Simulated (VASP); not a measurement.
# ThSi3Rh (I4mm) in VASP: a series of runs, part 2 of 2

VASP 6.6.1. The steps go on from the part before.

### 4 Single point, PBE

This run uses another cell than the first one, of 19.06 Å³/atom, 1.077 times its volume.

INCAR

```
SYSTEM = ThSi3Rh
PREC = Accurate
ENCUT = 520
EDIFF = 1E-6
ISMEAR = 0
SIGMA = 0.05
LREAL = .FALSE.
LASPH = .TRUE.
NELM = 100
ALGO = Fast
ISIF = 2
LWAVE = .FALSE.
LCHARG = .FALSE.
GGA = PE
NBANDS = 28
```

KPOINTS

```
Automatic mesh
0
G
  6 6 6
  0 0 0
```

POSCAR

```
ThSi3Rh
1.0
   -2.1928072883      2.1928072883      4.9552542480
    2.1928072883     -2.1928072883      4.9552542480
    2.1928072883      2.1928072883     -4.9552542480
Rh Si Th
1 3 1
Direct
    0.6555858000      0.6555858000      0.0000000000
    0.4096905200      0.4096905200      0.0000000000
    0.2643783800      0.7643783800      0.5000000000
    0.7643783800      0.2643783800      0.5000000000
    0.9999669300      0.9999669300      0.0000000000
```

Potentials or basis: VASP PAW PBE potentials, release 64 (Rh_pv, Si, Th).

Launch:

```console
> cat potpaw_PBE.64/Rh_pv/POTCAR potpaw_PBE.64/Si/POTCAR potpaw_PBE.64/Th/POTCAR > POTCAR
> mpirun -np 1 vasp_std > vasp.out
```

OUTCAR:

```text
SYSTEM = ThSi3Rh
   PREC = Accurate
   ENCUT = 520
   EDIFF = 1E-6
   ISMEAR = 0
   LREAL = .FALSE.
   LASPH = .TRUE.
   NELM = 100
   ISIF = 2
   GGA = PE

 ion  position               nearest neighbor table
   1  0.656  0.656  0.000-   2 2.44   4 2.44   3 2.44   3 2.44   4 2.44   5 3.41   5 3.46   5 3.46
                             5 3.46   5 3.46
   2  0.410  0.410  0.000-   1 2.44   3 2.62   4 2.62   3 2.62   4 2.62   5 3.23   5 3.23   5 3.23
                             5 3.23
   3  0.264  0.764  0.500-   1 2.44   1 2.44   2 2.62   2 2.62   4 3.10   4 3.10   4 3.10   4 3.10
                             5 3.20   5 3.20   5 3.42   5 3.42
   4  0.764  0.264  0.500-   1 2.44   1 2.44   2 2.62   2 2.62   3 3.10   3 3.10   3 3.10   3 3.10
                             5 3.20   5 3.20   5 3.42   5 3.42
   5  1.000  1.000  0.000-   3 3.20   4 3.20   4 3.20   3 3.20   2 3.23   2 3.23   2 3.23   2 3.23
                             1 3.41   3 3.42   3 3.42   4 3.42   4 3.42   1 3.46   1 3.46   1 3.46

  LATTYP: Found a body centered tetragonal cell.
 ALAT       =     4.3856145766
 C/A-ratio  =     2.2597764402

  Lattice vectors:

 A1 = (  -2.1928072883,   2.1928072883,   4.9552542480)
 A2 = (   2.1928072883,  -2.1928072883,   4.9552542480)
 A3 = (   2.1928072883,   2.1928072883,  -4.9552542480)

Analysis of symmetry for initial positions (statically):
=====================================================================
 Subroutine PRICEL returns:
 Original cell was already a primitive cell.

 Routine SETGRP: Setting up the symmetry group for a
 body centered tetragonal supercell.

 Subroutine GETGRP returns: Found  8 space group operations
 (whereof  8 operations were pure point group operations)
 out of a pool of 16 trial point group operations.

The static configuration has the point symmetry C_4v.

Analysis of symmetry for dynamics (positions and initial velocities):
=====================================================================
[... 138 lines left out ...]
  Fermi-wavevector in a.u.,A,eV,Ry     =   1.215404  2.296781 20.098628  1.477207
  Thomas-Fermi vector in A             =   2.350792
   LORBIT       =      0    0 simple, 1 ext, 2 COOP (PROOUT), +10 PAW based schemes
   GGA     = PE    functional components
   LHFCALC =     F    Hartree Fock is set to
   AEXX    =    0.0000 exact exchange contribution
   IVDW    =     0    specifies the selected vdW correction
   LEPSILON=     F    determine dielectric tensor
   LRPA    =     F    only Hartree local field effects (RPA)
 non-spin polarized calculation
 RMM-DIIS sequential band-by-band and
 Gauss-broadening in eV      SIGMA  =   0.05
  energy-cutoff  :      520.00
  volume of cell :       95.31
 maximum number of plane-waves:      2596
 NGX is ok and might be reduce to    48
   NGX = 21   NGY = 21   NGZ = 21

 number of electron      39.0000001 magnetization

 Free energy of the ion-electron system (eV)
  ---------------------------------------------------
  ext. energy  EPLUGINS =         0.00000000
  ---------------------------------------------------
  free energy    TOTEN  =       -34.86250814 eV

  energy without entropy =      -34.85743291  energy(sigma->0) =      -34.85997052

 E-fermi :   8.8030     XC(G=0): -11.1584

 val. band max:        8.7917371573   @ k =  -0.3333   0.3333   0.1667
 cond. band min:       8.8201827750   @ k =  -0.1667  -0.1667   0.1667
 fundamental gap:      0.0284456176
 Fermi energy:         8.8030301755

 k-point     1 :       0.0000    0.0000    0.0000
  band No.  band energies     occupation
      1     -37.8670      2.00000
      2     -37.8564      2.00000
      3     -37.8564      2.00000
      4     -31.2037      2.00000
      5      -9.2201      2.00000
      6      -9.0259      2.00000
[... 733 lines left out ...]
     27      11.0358      0.00000
     28      11.3096      0.00000

 [... further k-points ...]

------------------------ aborting loop because EDIFF is reached ----------------------------------------

  FORCE on cell =-STRESS in cart. coord.  units (eV):
  Direction    XX          YY          ZZ          XY          YZ          ZX
  --------------------------------------------------------------------------------------
  -------------------------------------------------------------------------------------
  Total       -5.1131987     -5.1131987     -5.6062733      0.0000000      0.0000000      0.0000000
  in kB      -85.9560370    -85.9560370    -94.2449272      0.0000000      0.0000000      0.0000000
  external PRESSURE =     -88.7190004 kB  Pullay stress =       0.0000000 kB

 VOLUME and BASIS-vectors are now :
 -----------------------------------------------------------------------------
  energy-cutoff  :      520.00
  volume of cell :       95.31
      direct lattice vectors                 reciprocal lattice vectors
    -2.192807288  2.192807288  4.955254248     0.000000000  0.228018213  0.100902996
     2.192807288 -2.192807288  4.955254248     0.228018213  0.000000000  0.100902996
     2.192807288  2.192807288 -4.955254248     0.228018213  0.228018213  0.000000000

 POSITION                                       TOTAL-FORCE (eV/Angst)
 -----------------------------------------------------------------------------------
      0.00000      0.00000      6.49719         0.000000      0.000000      0.282105
      0.00000      0.00000      4.06024        -0.000000     -0.000000      0.131350
      2.19281      0.00000      2.62012         0.000000      0.000000     -0.113090
      0.00000      2.19281      2.62012        -0.000000     -0.000000     -0.113090
      0.00000      0.00000      9.91018         0.000000      0.000000     -0.187275
 -----------------------------------------------------------------------------------
    total drift:                               -0.000000     -0.000000     -0.008376

  FREE ENERGIE OF THE ION-ELECTRON SYSTEM (eV)
  ---------------------------------------------------
  free  energy   TOTEN  =       -34.8625081379 eV

  energy  without entropy=      -34.8574329103  energy(sigma->0) =      -34.85997052
```

stdout:

```text
POSCAR found type information on POSCAR RhSiTh
 POSCAR found :  3 types and       5 ions
 scaLAPACK will be used
 LDA part: xc-table for (Slater+PW92), standard interpolation
 POSCAR, INCAR and KPOINTS ok, starting setup
 FFT: planning ... GRIDC
 FFT: planning ... GRID_SOFT
 FFT: planning ... GRID
 WAVECAR not read
 entering main loop
```

Wall time 2.1 min (1 thread of Intel Xeon 6975P-C (Granite Rapids), shared host); peak memory 0.4 GiB.

Results:

```
Free energy            : -34.8625 eV
Pressure               : -8.9 GPa
Largest force          : 0.282 eV/Å
Band gap on the k mesh : none (metal or under the smearing width)
```

Forces in eV/Å, atoms in the order of the input:
```
Rh   0.000  0.000  0.282
Si   0.000  0.000  0.131
Si   0.000  0.000 -0.113
Si   0.000  0.000 -0.113
Th   0.000  0.000 -0.187
```

Stress tensor (GPa, compression positive):
```
-8.60  0.00  0.00
 0.00 -8.60  0.00
 0.00  0.00 -9.42
```

Caveat: spin-orbit coupling is left out, which moves the levels of the heavy elements.

### 5 The runs side by side

```tsv
task	cell	k mesh	cutoff (eV)	gap on the mesh (eV)	pressure (GPa)	largest force (eV/Å)
single point	I4mm, 17.7 Å³/atom	8 × 8 × 8	520	none	0.1	0.01
relaxation of shape and atoms at fixed volume	relaxed at fixed volume	8 × 8 × 8	600	none	0.0	0.01
single point	I4mm, 19.06 Å³/atom	6 × 6 × 6	520	none	-8.9	0.28
```

Alike in all rows: level PBE; potentials or basis VASP PAW PBE potentials, release 64 (Rh_pv, Si, Th); no spin polarisation; smearing gaussian 0.05 eV.

Caveats: spin-orbit coupling is left out, which moves the levels of the heavy elements.

Absolute energies hang on the potentials; compare differences alone.
